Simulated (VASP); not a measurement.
**Cu3Sn: the relaxed cell at several levels**

How close do the usual functionals, with and without dispersion, come to the cell of Cu3Sn? The levels: LDA, PBEsol, r2SCAN, r2SCAN + rVV10, optB86b-vdW, SCAN and PBEsol + D3(BJ). The start is a cell from a database of measured crystal structures.

Main program and level: VASP 6.6.1; LDA; plane waves and PAW (Cu, Sn_d), in the first sound run; inputs show where later runs differ.

## (1) The structure

Before any relaxation, the start is as follows. The structure is orthorhombic, space group Pmmn (No. 59). The conventional cell has a = 4.320 Å, b = 5.490 Å, c = 4.740 Å, α = 90.00°, β = 90.00°, γ = 90.00°. Nearest to Cu lie 8 Cu at 2.68 to 2.74 Å and 4 Sn at 2.68 to 2.75 Å. Cu has 8 Cu at 2.68 to 2.75 Å and 4 Sn at 2.68 to 2.74 Å nearest. Sn has 12 Cu at 2.68 to 2.75 Å nearest. Farther neighbours are not listed.

## (2) Relaxation with LDA

The start need not lie at this functional's minimum. ISIF = 3 frees volume, shape and positions, and EDIFFG sets the threshold on forces and stress at which the search stops. LDA, the lowest rung, knows the local density alone.

INCAR reads:

```
SYSTEM = Cu3Sn
PREC = Accurate
ENCUT = 520
EDIFF = 1E-06
NELM = 100
ISMEAR = -1
SIGMA = 0.05
LREAL = .FALSE.
ALGO = Normal
GGA = CA
NBANDS = 58
LASPH = .TRUE.
LORBIT = 11
LWAVE = .FALSE.
LCHARG = .FALSE.
KPAR = 8
IBRION = 2
NSW = 60
ISIF = 3
EDIFFG = -0.01
```

POSCAR reads:

```
Cu3Sn
1.0
    4.3200000000      0.0000000000      0.0000000000
    0.0000000000      5.4900000000      0.0000000000
    0.0000000000      0.0000000000      4.7400000000
Cu Sn
6 2
Direct
    0.5000000000      0.0000000000      0.3330000000
    0.0000000000      0.5000000000      0.6670000000
    0.0000000000      0.2500000000      0.1670000000
    0.0000000000      0.7500000000      0.1670000000
    0.5000000000      0.7500000000      0.8330000000
    0.5000000000      0.2500000000      0.8330000000
    0.0000000000      0.0000000000      0.6670000000
    0.5000000000      0.5000000000      0.3330000000
```

KPOINTS reads:

```
Automatic mesh
0
Gamma
6 5 6
0 0 0
```

The projector-augmented-wave data sets are Cu and Sn_d (PBE family, release 64).

The run is started by

```bash
$ mpirun -np 8 vasp_std
```

The program printed:

```text
[banner, memory and clock lines left out]
running    8 mpi-ranks, on    1 nodes
 distrk:  each k-point on    1 cores,    8 groups
 distr:  one band on    1 cores,    1 groups

 POSCAR found type information on POSCAR CuSn
 POSCAR found :  2 types and       8 ions
|                                                                             |
|           W    W    AA    RRRRR   N    N  II  N    N   GGGG   !!!           |
|           W    W   A  A   R    R  NN   N  II  NN   N  G    G  !!!           |
|           W    W  A    A  R    R  N N  N  II  N N  N  G       !!!           |
|           W WW W  AAAAAA  RRRRR   N  N N  II  N  N N  G  GGG   !            |
|           WW  WW  A    A  R   R   N   NN  II  N   NN  G    G                |
|           W    W  A    A  R    R  N    N  II  N    N   GGGG   !!!           |
|                                                                             |
|     For optimal performance we recommend to set                             |
|       NCORE = 2 up to number-of-cores-per-socket                            |
|     NCORE specifies how many cores store one orbital (NPAR=cpu/NCORE).      |
|     This setting can greatly improve the performance of VASP for DFT.       |
|     The default, NCORE=1 might be grossly inefficient on modern             |
|     multi-core architectures or massively parallel machines. Do your        |
|     Unfortunately you need to use the default for GW and RPA                |
|     calculations (for HF NCORE is supported but not extensively tested      |
|     yet).                                                                   |
|                                                                             |

|                                                                             |
|               ----> ADVICE to this user running VASP <----                  |
|                                                                             |
|     You enforced a specific xc type in the INCAR file but a different       |
|     [... a line on the potential file left out ...]
|     I HOPE YOU KNOW WHAT YOU ARE DOING!                                     |
|                                                                             |

 LDA part: xc-table for (Slater(with rela. corr.)+CA(PZ))
 , standard interpolation
 POSCAR, INCAR and KPOINTS ok, starting setup
 FFT: planning ... GRIDC
 FFT: planning ... GRID_SOFT
 FFT: planning ... GRID
 WAVECAR not read
 entering main loop
       N       E                     dE             d eps       ncg     rms          rms(c)
DAV:   1     0.983182765847E+03    0.98318E+03   -0.40221E+04  5616   0.289E+03
DAV:   2     0.138161969113E+03   -0.84502E+03   -0.81608E+03  5568   0.636E+02
DAV:   3    -0.351459517864E+02   -0.17331E+03   -0.16497E+03  5592   0.278E+02
DAV:   4    -0.445170197952E+02   -0.93711E+01   -0.92064E+01  6494   0.839E+01
DAV:   5    -0.448646361110E+02   -0.34762E+00   -0.34710E+00  8232   0.153E+01    0.225E+01
DAV:   6    -0.424118731754E+02    0.24528E+01   -0.96586E+01  6836   0.139E+02    0.144E+01
DAV:   7    -0.373469231422E+02    0.50650E+01   -0.21438E+01  6238   0.697E+01    0.241E+00
DAV:   8    -0.374015286246E+02   -0.54605E-01   -0.20853E+00  7952   0.164E+01    0.237E+00
DAV:   9    -0.373328956522E+02    0.68633E-01   -0.30718E-01  7366   0.141E+01    0.122E+00
DAV:  10    -0.373115761466E+02    0.21320E-01   -0.95699E-02  6898   0.738E+00    0.430E-01
DAV:  11    -0.373128669643E+02   -0.12908E-02   -0.27396E-02  6682   0.141E+00    0.206E-01
DAV:  12    -0.373133316827E+02   -0.46472E-03   -0.37630E-03  5898   0.885E-01    0.271E-01
DAV:  13    -0.373118982897E+02    0.14334E-02   -0.38659E-03  6298   0.100E+00    0.339E-02
DAV:  14    -0.373119283913E+02   -0.30102E-04   -0.65994E-04  8246   0.239E-01    0.201E-02
DAV:  15    -0.373119257118E+02    0.26795E-05   -0.32441E-05  6552   0.674E-02    0.140E-02
DAV:  16    -0.373119251794E+02    0.53237E-06   -0.17406E-06  4212   0.123E-02
   1 F= -.37311925E+02 E0= -.37304664E+02  d E =-.373119E+02
 curvature:   0.00 expect dE= 0.000E+00 dE for cont linesearch  0.000E+00
 trial: gam= 0.00000 g(F)=  0.463E-01 g(S)=  0.302E+00 ort = 0.000E+00 (trialstep = 0.100E+01)
 search vector abs. value=  0.348E+00
 bond charge predicted
       N       E                     dE             d eps       ncg     rms          rms(c)
DAV:   1    -0.471492408369E+02   -0.98373E+01   -0.15183E+02  5790   0.156E+02    0.260E+01
DAV:   2    -0.419536025178E+02    0.51956E+01   -0.86187E+01  5960   0.142E+02    0.115E+01
DAV:   3    -0.376503362084E+02    0.43033E+01   -0.17759E+01  6074   0.682E+01    0.350E+00
DAV:   4    -0.375474234702E+02    0.10291E+00   -0.20743E+00  8384   0.258E+01    0.284E+00
DAV:   5    -0.374608395061E+02    0.86584E-01   -0.32857E-01  7156   0.185E+01    0.165E+00
DAV:   6    -0.374291420832E+02    0.31697E-01   -0.16124E-01  7276   0.541E+00    0.574E-01
DAV:   7    -0.374280661895E+02    0.10759E-02   -0.25827E-02  8176   0.260E+00    0.157E-01
DAV:   8    -0.374279214499E+02    0.14474E-03   -0.42380E-03  6550   0.155E+00    0.800E-02
DAV:   9    -0.374279825069E+02   -0.61057E-04   -0.70150E-04  7740   0.491E-01    0.687E-02
DAV:  10    -0.374279059879E+02    0.76519E-04   -0.19901E-04  6390   0.204E-01    0.266E-02
DAV:  11    -0.374278995017E+02    0.64862E-05   -0.11794E-04  7330   0.135E-01    0.121E-02
DAV:  12    -0.374278976129E+02    0.18887E-05   -0.21538E-05  6514   0.613E-02    0.345E-03
DAV:  13    -0.374278977147E+02   -0.10173E-06   -0.84878E-07  3212   0.132E-02
   2 F= -.37427898E+02 E0= -.37420683E+02  d E =-.115973E+00
[... from here on, the cycles between the ionic steps are left out ...]
   3 F= -.37450455E+02 E0= -.37443256E+02  d E =-.138529E+00
   4 F= -.37479244E+02 E0= -.37471894E+02  d E =-.287894E-01
   5 F= -.37491818E+02 E0= -.37484227E+02  d E =-.413633E-01
   6 F= -.37505611E+02 E0= -.37498138E+02  d E =-.137932E-01
   7 F= -.37509688E+02 E0= -.37502444E+02  d E =-.178698E-01
   8 F= -.37516496E+02 E0= -.37509498E+02  d E =-.680878E-02
   9 F= -.37527233E+02 E0= -.37520842E+02  d E =-.175457E-01
  10 F= -.37527562E+02 E0= -.37521238E+02  d E =-.178744E-01
  11 F= -.37529038E+02 E0= -.37522855E+02  d E =-.147590E-02
  12 F= -.37530421E+02 E0= -.37524521E+02  d E =-.285865E-02
  13 F= -.37530962E+02 E0= -.37525117E+02  d E =-.541232E-03
  14 F= -.37530956E+02 E0= -.37525126E+02  d E =-.535653E-03
  15 F= -.37530972E+02 E0= -.37525135E+02  d E =-.550765E-03
  16 F= -.37530970E+02 E0= -.37525135E+02  d E =-.549462E-03
  17 F= -.37531096E+02 E0= -.37525257E+02  d E =-.125490E-03
  18 F= -.37531282E+02 E0= -.37525414E+02  d E =-.311667E-03
  19 F= -.37531285E+02 E0= -.37525410E+02  d E =-.314714E-03
  20 F= -.37531375E+02 E0= -.37525496E+02  d E =-.899012E-04
  21 F= -.37531377E+02 E0= -.37525498E+02  d E =-.920160E-04
  22 F= -.37531380E+02 E0= -.37525500E+02  d E =-.950597E-04
  23 F= -.37531382E+02 E0= -.37525501E+02  d E =-.970862E-04
  24 F= -.37531438E+02 E0= -.37525550E+02  d E =-.561821E-04
 trial-energy change:   -0.000056  1 .order   -0.000058   -0.000070   -0.000046
 step:   1.1591(harm=  1.1591)  dis= 0.00320  next Energy=   -37.531485 (dE=-0.103E-03)
 bond charge predicted
       N       E                     dE             d eps       ncg     rms          rms(c)
DAV:   1    -0.375314541801E+02   -0.15785E-04   -0.11210E-01  6806   0.155E+00    0.102E-01
DAV:   2    -0.375315497220E+02   -0.95542E-04   -0.31076E-03  8530   0.543E-01    0.494E-02
DAV:   3    -0.375315031468E+02    0.46575E-04   -0.26713E-04  6126   0.239E-01    0.299E-02
DAV:   4    -0.375314871295E+02    0.16017E-04   -0.51531E-05  8422   0.149E-01    0.109E-02
DAV:   5    -0.375314859184E+02    0.12111E-05   -0.16132E-05  6456   0.149E-01    0.573E-03
DAV:   6    -0.375314854580E+02    0.46041E-06   -0.39020E-06  4848   0.621E-02
  25 F= -.37531485E+02 E0= -.37525581E+02  d E =-.103434E-03
 curvature:  -2.30 expect dE=-0.250E-04 dE for cont linesearch -0.111E-06
 trial: gam=-0.07319 g(F)=  0.493E-05 g(S)=  0.595E-05 ort = 0.581E-05 (trialstep = 0.546E+00)
 search vector abs. value=  0.138E-04
 reached required accuracy - stopping structural energy minimisation
```

Wall time 4.7 min (8 MPI ranks of Intel Xeon 6975P-C (Granite Rapids), shared host); peak memory 3.1 GiB; 37 min of CPU time.

The logs omit lines about the potential files and the build; timing stands in the text.

OUTCAR, selected parts (step 2):

```text
ion  position               nearest neighbor table
   1  0.500  0.000  0.333-   3 2.68   4 2.68   3 2.68   4 2.68   7 2.68   7 2.68   6 2.74   6 2.74
                             5 2.74   5 2.74   8 2.75   8 2.75
   2  0.000  0.500  0.667-   5 2.68   6 2.68   5 2.68   6 2.68   8 2.68   8 2.68   4 2.74   4 2.74
                             3 2.74   3 2.74   7 2.75   7 2.75
   3  0.000  0.250  0.167-   1 2.68   8 2.68   1 2.68   8 2.68   6 2.68   6 2.68   7 2.74   7 2.74
                             2 2.74   2 2.74   4 2.75   4 2.75
   4  0.000  0.750  0.167-   1 2.68   8 2.68   1 2.68   8 2.68   5 2.68   5 2.68   7 2.74   7 2.74
                             2 2.74   2 2.74   3 2.75   3 2.75
   5  0.500  0.750  0.833-   2 2.68   7 2.68   2 2.68   7 2.68   4 2.68   4 2.68   8 2.74   1 2.74
                             8 2.74   1 2.74   6 2.75   6 2.75
   6  0.500  0.250  0.833-   2 2.68   7 2.68   2 2.68   7 2.68   3 2.68   3 2.68   8 2.74   1 2.74
                             8 2.74   1 2.74   5 2.75   5 2.75
   7  0.000  0.000  0.667-   5 2.68   6 2.68   5 2.68   6 2.68   1 2.68   1 2.68   4 2.74   3 2.74
                             4 2.74   3 2.74   2 2.75   2 2.75
   8  0.500  0.500  0.333-   3 2.68   4 2.68   3 2.68   4 2.68   2 2.68   2 2.68   6 2.74   5 2.74
                             6 2.74   5 2.74   1 2.75   1 2.75

  LATTYP: Found a simple orthorhombic cell.
 ALAT       =     4.3200000000
 B/A-ratio  =     1.0972222222
 C/A-ratio  =     1.2708333333

 Subroutine GETGRP returns: Found  8 space group operations
 (whereof  4 operations were pure point group operations)

The static configuration has the point symmetry C_2v.
 The point group associated with its full space group is D_2h.

 Found     48 irreducible k-points:

   k-points           NKPTS =     48   k-points in BZ     NKDIM =     48   number of bands    NBANDS=     58

   dimension x,y,z NGX =    32 NGY =   42 NGZ =   36
   dimension x,y,z NGXF=    64 NGYF=   84 NGZF=   72

   ENCUT  =  520.0 eV  38.22 Ry    6.18 a.u.   8.03 10.21  8.81*2*pi/ulx,y,z

   NELECT =      94.0000    total number of electrons

 k-points in reciprocal lattice and weights: Automatic mesh
   0.00000000  0.00000000  0.00000000       0.006
   0.16666667  0.00000000  0.00000000       0.011
   0.33333333  0.00000000  0.00000000       0.011
   0.50000000  0.00000000  0.00000000       0.006
   0.00000000  0.20000000  0.00000000       0.011
   0.16666667  0.20000000  0.00000000       0.022
   0.33333333  0.20000000  0.00000000       0.022
   0.50000000  0.20000000  0.00000000       0.011
   0.00000000  0.40000000  0.00000000       0.011
[...]
0.33333333  0.40000000  0.50000000       0.022
   0.50000000  0.40000000  0.50000000       0.011

 average (electrostatic) potential at core
       1 -61.5109       2 -61.5109       3 -61.5565       4 -61.5565       5 -61.5565
       6 -61.5565       7 -97.0615       8 -97.0615

 E-fermi :   9.6288

 k-point     1 :       0.0000    0.0000    0.0000
  band No.  band energies     occupation
    ...
     42       7.1498      2.00000
     43       7.2675      2.00000
     44       7.5024      2.00000
     45       7.7946      2.00000
     46       8.4103      2.00000
     47      10.5282      0.00000
     48      11.2336      0.00000
     49      11.8013      0.00000
     50      12.0999      0.00000
     51      12.7499      0.00000
    ...

 k-point     2 :       0.1667    0.0000    0.0000
  band No.  band energies     occupation
    ...
     42       7.1772      2.00000
     43       7.2142      2.00000
     44       7.3969      2.00000
     45       7.8621      2.00000
     46       8.3787      2.00000
     47      10.5899      0.00000
     48      10.8527      0.00000
     49      11.5937      0.00000
     50      11.9302      0.00000
     51      12.8278      0.00000
    ...

 k-point     3 :       0.3333    0.0000    0.0000
  band No.  band energies     occupation
    ...
     44       7.3010      2.00000
     45       7.9923      2.00000
     46       8.2096      2.00000
     47       9.2052      1.99958
     48       9.2262      1.99936
     49      11.2727      0.00000
     50      11.5039      0.00000
     51      13.2217      0.00000
     52      13.3706      0.00000
     53      13.4539      0.00000
    ...

  Total        0.0250546     -0.0072991      0.0174645      0.0000000      0.0000000      0.0000000
  in kB        0.3746333     -0.1091409      0.2611410      0.0000000      0.0000000      0.0000000
  external PRESSURE =       0.1755445 kB  Pullay stress =       0.0000000 kB

  energy-cutoff  :      520.00
  volume of cell :      107.15
      direct lattice vectors                 reciprocal lattice vectors
     4.215327175  0.000000000  0.000000000     0.237229510  0.000000000  0.000000000
     0.000000000  5.398323994  0.000000000     0.000000000  0.185242679  0.000000000
     0.000000000  0.000000000  4.708713200     0.000000000  0.000000000  0.212372246

 POSITION                                       TOTAL-FORCE (eV/Angst)
 -----------------------------------------------------------------------------------
      2.10766      0.00000      1.40915        -0.000000      0.000000     -0.004879
      0.00000      2.69916      3.29957        -0.000000      0.000000      0.004879
      0.00000      1.33520      0.73374         0.000000      0.003141      0.001745
      0.00000      4.06313      0.73374         0.000000     -0.003141      0.001745
      2.10766      4.03436      3.97498        -0.000000      0.003141     -0.001745
      2.10766      1.36396      3.97498        -0.000000     -0.003141     -0.001745
      0.00000      0.00000      3.09769        -0.000000      0.000000     -0.001205
      2.10766      2.69916      1.61102        -0.000000      0.000000      0.001205
 -----------------------------------------------------------------------------------
    total drift:                                0.000000     -0.000000      0.000000

  FREE ENERGIE OF THE ION-ELECTRON SYSTEM (eV)
  ---------------------------------------------------
  free  energy   TOTEN  =       -37.5314854580 eV

  energy  without entropy=      -37.5196768024  energy(sigma->0) =      -37.52558113

 reached required accuracy - stopping structural energy minimisation

 total charge
# of ion       s       p       d       tot
------------------------------------------
    1        0.438   0.411   9.212  10.060
    2        0.438   0.411   9.212  10.060
    3        0.437   0.419   9.209  10.065
    4        0.437   0.419   9.209  10.065
    5        0.437   0.419   9.209  10.065
    6        0.437   0.419   9.209  10.065
    7        1.103   1.308  10.077  12.487
    8        1.103   1.308  10.077  12.487
--------------------------------------------------
tot          4.832   5.110  75.414  85.357

[... 3 further parts left out ...]
```

CONTCAR:

```
Cu3Sn
   1.00000000000000
     4.2153271753799331    0.0000000000000000    0.0000000000000000
     0.0000000000000000    5.3983239941123164    0.0000000000000000
     0.0000000000000000    0.0000000000000000    4.7087131998475664
  Cu              Sn
     6     2
Direct
     0.5000000000000000    0.0000000000000000    0.2992634037238484
     0.0000000000000000    0.5000000000000000    0.7007365962761519
     0.0000000000000000    0.2473358034612896    0.1558253777891324
     0.0000000000000000    0.7526641965387104    0.1558253777891324
     0.5000000000000000    0.7473358034612896    0.8441746222108675
     0.5000000000000000    0.2526641965387105    0.8441746222108675
     0.0000000000000000    0.0000000000000000    0.6578634342898984
     0.5000000000000000    0.5000000000000000    0.3421365657101017
```

The k-mesh is coarse for a metal. The PAW data sets were made with PBE, though LDA sets exist; this is a small mismatch. The run keeps the 8 symmetry operations of its start, so it cannot find a distortion of lower symmetry.

Step by step (22 of 25):

```csv
step,energy less that of the first step (eV),largest force (eV/Å),pressure (GPa),volume (Å³)
1,0.0000,0.4777,-5.81,112.42
2,-0.1160,0.4495,4.00,104.33
3,-0.1385,0.4662,0.69,106.42
4,-0.1673,0.3281,0.69,106.55
6,-0.1937,0.2053,-0.67,107.53
7,-0.1978,0.1174,-1.80,108.38
8,-0.2046,0.0983,-1.46,108.15
9,-0.2153,0.0456,-0.34,107.44
10,-0.2156,0.0689,-0.23,107.31
11,-0.2171,0.0421,-0.06,107.18
12,-0.2185,0.0215,0.40,106.88
14,-0.2190,0.0327,-0.09,107.22
15,-0.2190,0.0305,0.02,107.19
16,-0.2190,0.0323,-0.01,107.19
17,-0.2192,0.0222,-0.08,107.20
18,-0.2194,0.0213,-0.03,107.22
19,-0.2194,0.0225,-0.08,107.22
20,-0.2194,0.0185,0.10,107.14
22,-0.2195,0.0173,0.05,107.12
23,-0.2195,0.0163,0.14,107.10
24,-0.2195,0.0133,0.05,107.12
25,-0.2196,0.0049,0.02,107.15
```

```
conventional cell, symmetrised  before  after  change
                         a (Å)   4.320  4.215  -2.4 %
                         b (Å)   5.490  5.398  -1.7 %
                         c (Å)   4.740  4.709  -0.7 %
              volume (Å³/atom)   14.05  13.39  -4.7 %
```

The atoms that moved most (Å, as changes of fractional coordinates times the final cell):

```csv
atom,dx,dy,dz,length
Cu1,0.000,0.000,-0.159,0.159
Cu2,0.000,0.000,0.159,0.159
Cu6,0.000,0.014,0.053,0.055
Cu5,0.000,-0.014,0.053,0.055
Cu4,0.000,0.014,-0.053,0.055
Cu3,0.000,-0.014,-0.053,0.055
Sn7,0.000,0.000,-0.043,0.043
Sn8,0.000,0.000,0.043,0.043
```

The relaxed structure:

```cif
data_structure
_symmetry_space_group_name_H-M 'P 1'
_symmetry_Int_Tables_number 1
_cell_length_a 4.2153
_cell_length_b 5.3983
_cell_length_c 4.7087
_cell_angle_alpha 90.000
_cell_angle_beta 90.000
_cell_angle_gamma 90.000
_cell_volume 107.15
loop_
_atom_site_label
_atom_site_type_symbol
_atom_site_fract_x
_atom_site_fract_y
_atom_site_fract_z
_atom_site_occupancy
Cu1 Cu 0.50000 0.00000 0.29926 1
Cu2 Cu 0.00000 0.50000 0.70074 1
Cu3 Cu 0.00000 0.24734 0.15583 1
Cu4 Cu 0.00000 0.75266 0.15583 1
Cu5 Cu 0.50000 0.74734 0.84417 1
Cu6 Cu 0.50000 0.25266 0.84417 1
Sn7 Sn 0.00000 0.00000 0.65786 1
Sn8 Sn 0.50000 0.50000 0.34214 1
```

This step gave:

```yaml
electrons: 94
bands: 58
irreducible_k_points: 48
symmetry_operations: 8
free_energy_toten: -37.53 eV
energy_at_zero_smearing: -37.53 eV
fermi_energy: 9.629 eV
pressure: 0.01755 GPa
metallic: yes
scf_cycles_over_all_ionic_steps: 194
```

It ends with a largest force of 0.005 eV/Å and a pressure of 0.02 GPa. The volume lies -4.7 % from that of the database's start, which holds the thermal and zero-point expansion of its experiment. LDA is known to overbind. The conventional cell has a = 4.215, b = 5.398 and c = 4.709 Å.

(Continued in part 2 of 4.)

[Lines on the potential files, build, host, timing and source positions are cut from VASP's logs without a mark.]

[Logs are printed without paths, hosts, clocks, repeated set-up lines and the standing remarks that a program may print on its own settings, such as how far it seeks lower states.]

[Hosts, paths, dates, database ids (printed as entryN), source tags and the programs' standing remarks are cut or masked in the printed files.]

[A measured line is paired with the nearest computed mode of its activity, which favours agreement.]

[In band tables of VASP the shares of atoms and orbitals are scaled to a sum of 1 inside the atoms' spheres.]
